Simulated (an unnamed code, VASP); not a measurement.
# NiHO2 (NiHO2 monolayer) in two plane-wave programs

One calculation is typed for both programs; each brings its own data sets. How far apart do they land? The cell is taken from a series of runs on this material, whose earlier steps may have relaxed, scaled, displaced or heated it; both programs get it as it stands.

Calculated with the unnamed code; plane waves, with VASP 6.6.1 beside it; PBEsol, DFT+U.

## Step 1: The structure

The cell holds 12 atoms: 3 Ni, 6 O and 3 H. Its edges and angles: a = 2.979 Å, b = 8.936 Å, c = 17.990 Å, α = 90.0°, β = 90.0°, γ = 120.0°. It derives from NiHO2. One layer cut from the bulk crystal, unrelaxed. Vacuum lies along c.

## Step 2: unnamed code: single point, PBEsol, DFT+U, pair 1

The unnamed code runs on its default PAW (the set named soft_2) files.

A single point takes one fixed geometry, so differences don't come from the geometry; what else differs is listed under the comparison.

The input, input.yaml:

```yaml
crystal:
  lattice:
    - [2.978559138, 2.89e-07, 0.0]
    - [-4.467839457, 7.738523208, 0.0]
    - [0.0, 0.0, 17.990392]
  atoms:
    - { symbol: Ni, position: [0.666667, 0.111111, 0.472014], spin: 2.0 }
    - { symbol: Ni, position: [0.666667, 0.444444333, 0.472014], spin: 2.0 }
    - { symbol: Ni, position: [0.666667, 0.777777667, 0.472014], spin: -2.0 }
    - { symbol: O, position: [3.33e-07, 0.333333222, 0.416889] }
    - { symbol: O, position: [3.33e-07, 0.666666556, 0.416889] }
    - { symbol: O, position: [3.33e-07, 0.999999889, 0.416889] }
    - { symbol: O, position: [0.333333667, 0.222222111, 0.528454] }
    - { symbol: O, position: [0.333333667, 0.555555444, 0.528454] }
    - { symbol: O, position: [0.333333667, 0.888888778, 0.528454] }
    - { symbol: H, position: [0.333333667, 0.222222111, 0.583111] }
    - { symbol: H, position: [0.333333667, 0.555555444, 0.583111] }
    - { symbol: H, position: [0.333333667, 0.888888778, 0.583111] }
magnetization:
  spin_polarized: true
kpoints:
  mp_grid: { grid: [15, 5, 1] }
hamiltonian:
  xc: pbesol
  hubbard:
    sites:
      - { species: Ni, l: d, u_eff: 2.4 }
      - { site: 0, l: d, u_eff: 2.4, starting_ns: [{ spin: up, occupation_matrix: ni1_major }, { spin: down, occupation_matrix: ni1_minor }] }
      - { site: 1, l: d, u_eff: 2.4, starting_ns: [{ spin: up, occupation_matrix: ni1_major }, { spin: down, occupation_matrix: ni1_minor }] }
      - { site: 2, l: d, u_eff: 2.4, starting_ns: [{ spin: up, occupation_matrix: ni1_minor }, { spin: down, occupation_matrix: ni1_major }] }
    projectors: ortho-atomic
    occupation_matrices:
      ni1_major:
        matrix:
          - [0.994, 0.0, 0.0, 0.0, 0.0]
          - [0.0, 0.899, 0.0, 0.0, 0.065]
          - [0.0, 0.0, 0.899, 0.065, 0.0]
          - [0.0, 0.0, 0.065, 0.938, 0.0]
          - [0.0, 0.065, 0.0, 0.0, 0.938]
      ni1_minor:
        matrix:
          - [0.991, 0.0, 0.0, 0.0, 0.0]
          - [0.0, 0.597, 0.0, 0.0, 0.308]
          - [0.0, 0.0, 0.597, 0.308, 0.0]
          - [0.0, 0.0, 0.308, 0.751, 0.0]
          - [0.0, 0.308, 0.0, 0.0, 0.751]
scf:
  occupations: { method: fermi_dirac, width: 0.05 }
output:
  eigenvalues: true
```

The run is started by

```console
dft run input.yaml --threads 4 --pin off --max-ram 8192MiB --backend cpu --events-out ev --progress --plain --runs-dir out
```

Numbers of over 12 decimals in the logs are rounded to 6 here.

The program printed:

```text
Engine: dft, aarch64-unknown-linux-gnu
Pseudopotentials: kind: paw
Pseudopotential: Ni, paw, valence charge 18, recommended cutoff 420 eV (normal), Ni.paw
Pseudopotential: O, paw, valence charge 6, recommended cutoff 420 eV (normal), O.paw
Pseudopotential: H, paw, valence charge 1, recommended cutoff 420 eV (normal), H.paw
Functional definition: PBEsol
  exchange = pbesol_x
  correlation = pbesol_c
Crystal: 12 atoms, lattice volume = 414.672 Å³
Basis set: ecut = 420 eV, 8005 PW (Γ)
Bands: 62, of which v1, the nominal top of the filled ones, is band 47 counted from 1 (46 counted from 0)
Symmetry: 2 space group operations
Space group: Cm (ITA 8), of the structure as read, at distance tolerance 7.5e-5 Å
Magnetic group: BNS 8.32 (UNI 39), of the structure as read, at distance tolerance 7.5e-5 Å
k-points: 24 of 75 (time reversal used)
Non-local potential: Ni, projectors of the file, l = 0: 3, l = 1: 2, l = 2: 3, l = 3: 1
Non-local potential: O, projectors of the file, l = 0: 2, l = 1: 2, l = 2: 1
Non-local potential: H, projectors of the file, l = 0: 2, l = 1: 1
PAW form: soft (Blöchl's): semilocal exchange-correlation on the pseudo side does not see the compensation charge
PAW frozen core: Ni, regenerated for the run's functional, and the local potential with it (the file was generated under x = pbe(κ = 0.804, μ = 0.219515), c = pbe(β = 0.066725))
PAW frozen core: O, regenerated for the run's functional, and the local potential with it (the file was generated under x = pbe(κ = 0.804, μ = 0.219515), c = pbe(β = 0.066725))
PAW one-centre angular grid: Ni, 590 points (default); XC on 64 Gauss nodes
PAW one-centre angular grid: O, 110 points (default); XC on 64 Gauss nodes
PAW one-centre angular grid: H, 110 points (default); XC on 64 Gauss nodes
Initial density: superposition of atomic densities (neutral atoms: chi_scale 0, normalization atom)
Starting moments: Σ|m| = 6 μB on 3 of 12 sites
Initial wavefunctions: pseudopotential atomic-orbital guess
Functional: x = pbesol(κ = 0.804, μ = 0.123457), c = pbesol(β = 0.046)
SCF iter   1: F=—  HF=-20820.746024 eV  |F-HF|=—  |Δ(HF+E_count)|=         —  Δρ=4.73e-2 (↑4.73e-2 ↓4.66e-2)  dr2=2.50e1  dr2_m=2.62e0  M=1.103 μB ∫|m|=3.952 μB  β_m=0.30  ethr=3.10e-3  ⟨swp⟩=7.1  Hψ=12991  notcnv=0  defer=66
preconditioner: auto → none  [metal: Δε(μ)=0.002 eV  Ē_g=13.442 eV  σ=0.050 eV  W_gap=0.01  n_scr=48 (ndim 8)  ℏωp=15.1 eV  f_vac=0.697  D(μ)=11.80/eV (n_scr^D=76)  sad-step TF]
SCF iter   2: F=—  HF=-20818.217896 eV  |F-HF|=—  |Δ(HF+E_count)|=    2.53e0  Δρ=3.81e-2 (↑3.10e-2 ↓3.81e-2)  dr2=9.28e0  dr2_m=2.35e0  M=0.653 μB ∫|m|=3.589 μB  β_m=0.30  ethr=3.10e-3  ⟨swp⟩=3.0  Hψ=5600  notcnv=0  defer=462
SCF iter   3: F=—  HF=-20816.770077 eV  |F-HF|=—  |Δ(HF+E_count)|=    1.45e0  Δρ=4.24e-2 (↑2.09e-2 ↓4.24e-2)  dr2=1.27e1  dr2_m=1.44e0  M=2.534 μB ∫|m|=4.270 μB  β_m=0.30  ethr=3.10e-3  ⟨swp⟩=3.5  Hψ=6127  notcnv=0  defer=403
SCF iter   4: F=—  HF=-20821.174019 eV  |F-HF|=—  |Δ(HF+E_count)|=    4.40e0  Δρ=1.06e-1 (↑1.06e-1 ↓5.96e-2)  dr2=1.28e2  dr2_m=4.38e0  M=1.688 μB ∫|m|=3.253 μB  β_m=0.30  ethr=3.10e-3  ⟨swp⟩=2.9  Hψ=6031  notcnv=0  defer=403
SCF iter   5: F=—  HF=-20816.168136 eV  |F-HF|=—  |Δ(HF+E_count)|=    5.01e0  Δρ=2.08e-2 (↑2.06e-2 ↓2.08e-2)  dr2=3.70e0  dr2_m=6.20e-1  M=0.954 μB ∫|m|=3.659 μB  β_m=0.30  ethr=3.10e-3  ⟨swp⟩=2.9  Hψ=5021  notcnv=0  defer=433
SCF iter   6: F=—  HF=-20816.483949 eV  |F-HF|=—  |Δ(HF+E_count)|=   3.16e-1  Δρ=3.18e-2 (↑3.18e-2 ↓1.70e-2)  dr2=9.13e0  dr2_m=6.81e-1  M=1.503 μB ∫|m|=3.722 μB  β_m=0.30  ethr=3.10e-3  ⟨swp⟩=3.1  Hψ=4535  notcnv=0  defer=351
SCF iter   7: F=—  HF=-20816.547026 eV  |F-HF|=—  |Δ(HF+E_count)|=   6.31e-2  Δρ=2.01e-2 (↑2.01e-2 ↓1.86e-2)  dr2=8.03e0  dr2_m=3.17e-1  M=1.513 μB ∫|m|=3.743 μB  β_m=0.30  ethr=3.10e-3  ⟨swp⟩=2.2  Hψ=3964  notcnv=0  defer=351
SCF iter   8: F=—  HF=-20816.157893 eV  |F-HF|=—  |Δ(HF+E_count)|=   3.89e-1  Δρ=1.20e-2 (↑9.76e-3 ↓1.20e-2)  dr2=1.75e0  dr2_m=6.95e-2  M=1.833 μB ∫|m|=3.631 μB  β_m=0.30  ethr=3.10e-3  ⟨swp⟩=2.2  Hψ=3641  notcnv=0  defer=344
SCF iter   9: F=—  HF=-20816.112301 eV  |F-HF|=—  |Δ(HF+E_count)|=   4.56e-2  Δρ=5.84e-3 (↑5.74e-3 ↓5.84e-3)  dr2=6.01e-1  dr2_m=3.25e-2  M=1.711 μB ∫|m|=3.662 μB  β_m=1.00  ethr=1.88e-3  ⟨swp⟩=2.0  Hψ=2850  notcnv=0  defer=350
SCF iter  10: F=—  HF=-20816.101278 eV  |F-HF|=—  |Δ(HF+E_count)|=   1.10e-2  Δρ=4.69e-3 (↑4.16e-3 ↓4.69e-3)  dr2=6.98e-2  dr2_m=5.54e-2  M=1.299 μB ∫|m|=3.709 μB  β_m=0.30  ethr=6.46e-4  ⟨swp⟩=2.0  Hψ=3196  notcnv=0  defer=351
[...]
SCF iter  34: F=—  HF=-20816.142610 eV  |F-HF|=—  |Δ(HF+E_count)|=   2.11e-6  Δρ=4.14e-5 (↑4.14e-5 ↓2.44e-5)  dr2=1.11e-5  dr2_m=1.93e-6  M=0.866 μB ∫|m|=3.882 μB  β_m=0.26  ethr=1.92e-9  ⟨swp⟩=2.0  Hψ=3940  notcnv=0  defer=352  recentre
SCF iter  35: F=—  HF=-20816.142611 eV  |F-HF|=—  |Δ(HF+E_count)|=   7.11e-7  Δρ=2.80e-5 (↑2.80e-5 ↓1.45e-5)  dr2=6.03e-6  dr2_m=4.12e-7  M=0.867 μB ∫|m|=3.882 μB  β_m=0.20  ethr=1.92e-9  ⟨swp⟩=2.2  Hψ=4628  notcnv=0  defer=352
SCF iter  36: F=—  HF=-20816.142611 eV  |F-HF|=—  |Δ(HF+E_count)|=   3.14e-7  Δρ=1.43e-5 (↑1.43e-5 ↓1.29e-5)  dr2=7.03e-7  dr2_m=5.41e-7  M=0.867 μB ∫|m|=3.882 μB  β_m=0.26  ethr=1.92e-9  ⟨swp⟩=2.3  Hψ=3420  notcnv=0  defer=352
SCF iter  37: F=—  HF=-20816.142611 eV  |F-HF|=—  |Δ(HF+E_count)|=   1.06e-7  Δρ=1.32e-5 (↑1.32e-5 ↓8.34e-6)  dr2=4.86e-7  dr2_m=3.32e-7  M=0.867 μB ∫|m|=3.882 μB  β_m=0.46  ethr=7.55e-10  ⟨swp⟩=1.1  Hψ=2593  notcnv=0  defer=352
SCF iter  38: F=—  HF=-20816.142612 eV  |F-HF|=—  |Δ(HF+E_count)|=   8.53e-7  Δρ=3.52e-5 (↑3.00e-5 ↓3.52e-5)  dr2=1.40e-5  dr2_m=1.94e-6  M=0.864 μB ∫|m|=3.882 μB  β_m=0.32  ethr=5.22e-10  ⟨swp⟩=2.0  Hψ=4136  notcnv=0  defer=352  recentre
SCF iter  39: F=—  HF=-20816.142611 eV  |F-HF|=—  |Δ(HF+E_count)|=   1.19e-7  Δρ=2.94e-5 (↑2.94e-5 ↓2.17e-5)  dr2=9.12e-6  dr2_m=1.20e-6  M=0.865 μB ∫|m|=3.882 μB  β_m=0.23  ethr=5.22e-10  ⟨swp⟩=2.0  Hψ=4179  notcnv=0  defer=352
SCF iter  40: F=—  HF=-20816.142611 eV  |F-HF|=—  |Δ(HF+E_count)|=   3.80e-7  Δρ=1.02e-5 (↑1.02e-5 ↓5.59e-6)  dr2=6.42e-7  dr2_m=1.07e-7  M=0.865 μB ∫|m|=3.882 μB  β_m=0.26  ethr=5.22e-10  ⟨swp⟩=2.0  Hψ=4135  notcnv=0  defer=352
SCF iter  41: F=—  HF=-20816.142611 eV  |F-HF|=—  |Δ(HF+E_count)|=   3.19e-8  Δρ=7.49e-6 (↑7.04e-6 ↓7.49e-6)  dr2=4.59e-7  dr2_m=8.74e-8  M=0.865 μB ∫|m|=3.882 μB  β_m=0.25  ethr=5.22e-10  ⟨swp⟩=1.6  Hψ=2682  notcnv=0  defer=354
SCF iter  42: F=—  HF=-20816.142611 eV  |F-HF|=—  |Δ(HF+E_count)|=   1.76e-8  Δρ=6.42e-6 (↑6.42e-6 ↓3.39e-6)  dr2=2.46e-7  dr2_m=3.97e-8  M=0.865 μB ∫|m|=3.882 μB  β_m=0.21  ethr=4.94e-10  ⟨swp⟩=1.7  Hψ=2749  notcnv=0  defer=354
SCF iter  43: F=-20816.142611 eV  HF=-20816.142611 eV  |F-HF|=6.98e-10  |Δ(HF+E_count)|=   2.94e-9  Δρ=1.65e-6 (↑1.34e-6 ↓1.65e-6)  dr2=7.99e-9  dr2_m=6.32e-9  M=0.865 μB ∫|m|=3.882 μB  ethr=1.08e-10  ⟨swp⟩=17.0  Hψ=13431  notcnv=0
SCF 1 converged in 43 iterations: F = -20816.142611 eV  dr2 = 7.99e-9
  greatest PAW one-centre occupation: 1.001 electrons in one spin orbital (limit 2), on the Ni atom at site 2 (counted from 0), in its partial waves of l = 1
SCF converged after 43 iterations
Magnetization: 0.8652 μB (46.9326 up, 46.0674 down)
Absolute magnetization: 3.8975 μB (∫|ρ↑−ρ↓|, with the PAW one-centre terms)
Spin contamination: 1.4584 ħ² per cell (⟨S²⟩ above its minimum at these occupations)
Per-site moments (μB) at R_I (Å): [(1.013490, 0.818870), (0.950838, 0.818870), (-1.060651, 0.818870), (-0.055077, 0.818870), (-0.134333, 0.818870), (0.062680, 0.818870), (0.030283, 0.405612), (0.00686174, 0.405612), (-0.011124, 0.405612), (0.00348828, 0.405612), (0.00180519, 0.405612), (-0.00190875, 0.405612)]
Free energy (F): -20816.142611 eV
Harris-Foulkes:  -20816.142611 eV  (|F-HF|=6.98e-10)
Internal energy: -20816.081934 eV  (E = F + TS)
E sigma→0 (E₀):  -20816.112273 eV
Entropy (-TS):   -0.060677 eV (-5.056 meV/atom)
Fermi energy:    -1.719620 eV
--- Per-component energies (eV) ---
  E_band       = -2370.037373
  E_kinetic    = 1904.094246
  E_local      = -86789.416660  (includes V_loc(G=0)·N_el)
  E_nonlocal   = 2206.037121
  E_hartree    = 41503.157621
  E_xc         = -704.657796
  E_vxc        = -906.832562  (∫ρ·V_xc dr)
  E_hubbard    = 2.827213  (on-site DFT+U / exact-exchange correction)
  E_vhub       = -24.425371  (the Hubbard potential's part of the band-sum identity)
  E_paw        = -5689.794934  (= ΣΔE_a)
  E_vpaw       = -1765.828736  (= ΣTr[D̂ρ^β])
  E_aug_tail   = 0.012603  (compensation charges beyond the density's cutoff)
  E_ewald      = 26750.855058
  E_core_change = 0.803594  (= ΣΔE_core)
  E_smearing   = -0.060677  (= −TS)
  E_closure    = 0.000000  (closes the sum)
  Σ components = -20816.142611   (vs F -20816.142611, Δ=0.00e0)
--- Specified on-site occupations, and those of the state reported ---
  electrons in the specified blocks: 25.0650 specified, 25.0664 found
  site 1 (l=d) ↑: largest change of an orbital's occupation 0.0573; electrons 4.6680 specified, 4.6456 found; spectral distance 0.0558
  site 1 (l=d) ↓: largest change of an orbital's occupation 0.0415; electrons 3.6870 specified, 3.7099 found; spectral distance 0.0235
  site 2 (l=d) ↓: largest change of an orbital's occupation 0.0411; electrons 4.6680 specified, 4.6958 found; spectral distance 0.0490
  site 0 (l=d) ↑: largest change of an orbital's occupation 0.0314; electrons 4.6680 specified, 4.6744 found; spectral distance 0.0383
  site 2 (l=d) ↑: largest change of an orbital's occupation 0.0294; electrons 3.6870 specified, 3.6585 found; spectral distance 0.0220
  site 0 (l=d) ↓: largest change of an orbital's occupation 0.0251; electrons 3.6870 specified, 3.6822 found; spectral distance 0.0261
--- Band table (eV; the first three rows and the last of 48) ---
  k-point 0 ↑: bands = [... 43 lower, -3.0200, -2.7605, -2.0568, -1.4803, -1.3314, -1.1488, -0.4730, -0.0767, ... 11 higher]
  k-point 1 ↑: bands = [... 43 lower, -2.9701, -2.6951, -2.0377, -1.5229, -1.3170, -1.1665, -0.3955, -0.1058, ... 11 higher]
  k-point 2 ↑: bands = [... 43 lower, -2.8702, -2.5828, -1.9395, -1.6596, -1.2784, -1.2104, -0.3456, 0.0441, ... 11 higher]
  k-point 23 ↓: bands = [... 43 lower, -3.0941, -2.9270, -1.9292, -1.6015, -0.4005, -0.2404, -0.0694, 0.0074, ... 11 higher]
Occupation matrices written to <dir>
```

The job ended after 90 s (4 threads of Arm Neoverse V1, shared host; peak memory 1.4 GiB).

In the SCF lines HF is the Harris–Foulkes energy and dr2 the Hartree energy of the density residual, in eV; the loop may stop once dr2 is under the threshold and the program's other checks hold. Hψ counts applications of the Hamiltonian.

(Part 1 of 3 ends here.)

[Lines on the potential files, build, host, timing and source positions are cut from VASP's logs without a mark.]

[Logs are printed without paths, hosts, clocks, repeated set-up lines and the standing remarks that a program may print on its own settings, such as how far it seeks lower states.]

[Hosts, paths, dates, database ids (printed as entryN), source tags and the programs' standing remarks are cut or masked in the printed files.]

[VASP runs that did not converge can be left out without a line of their own.]
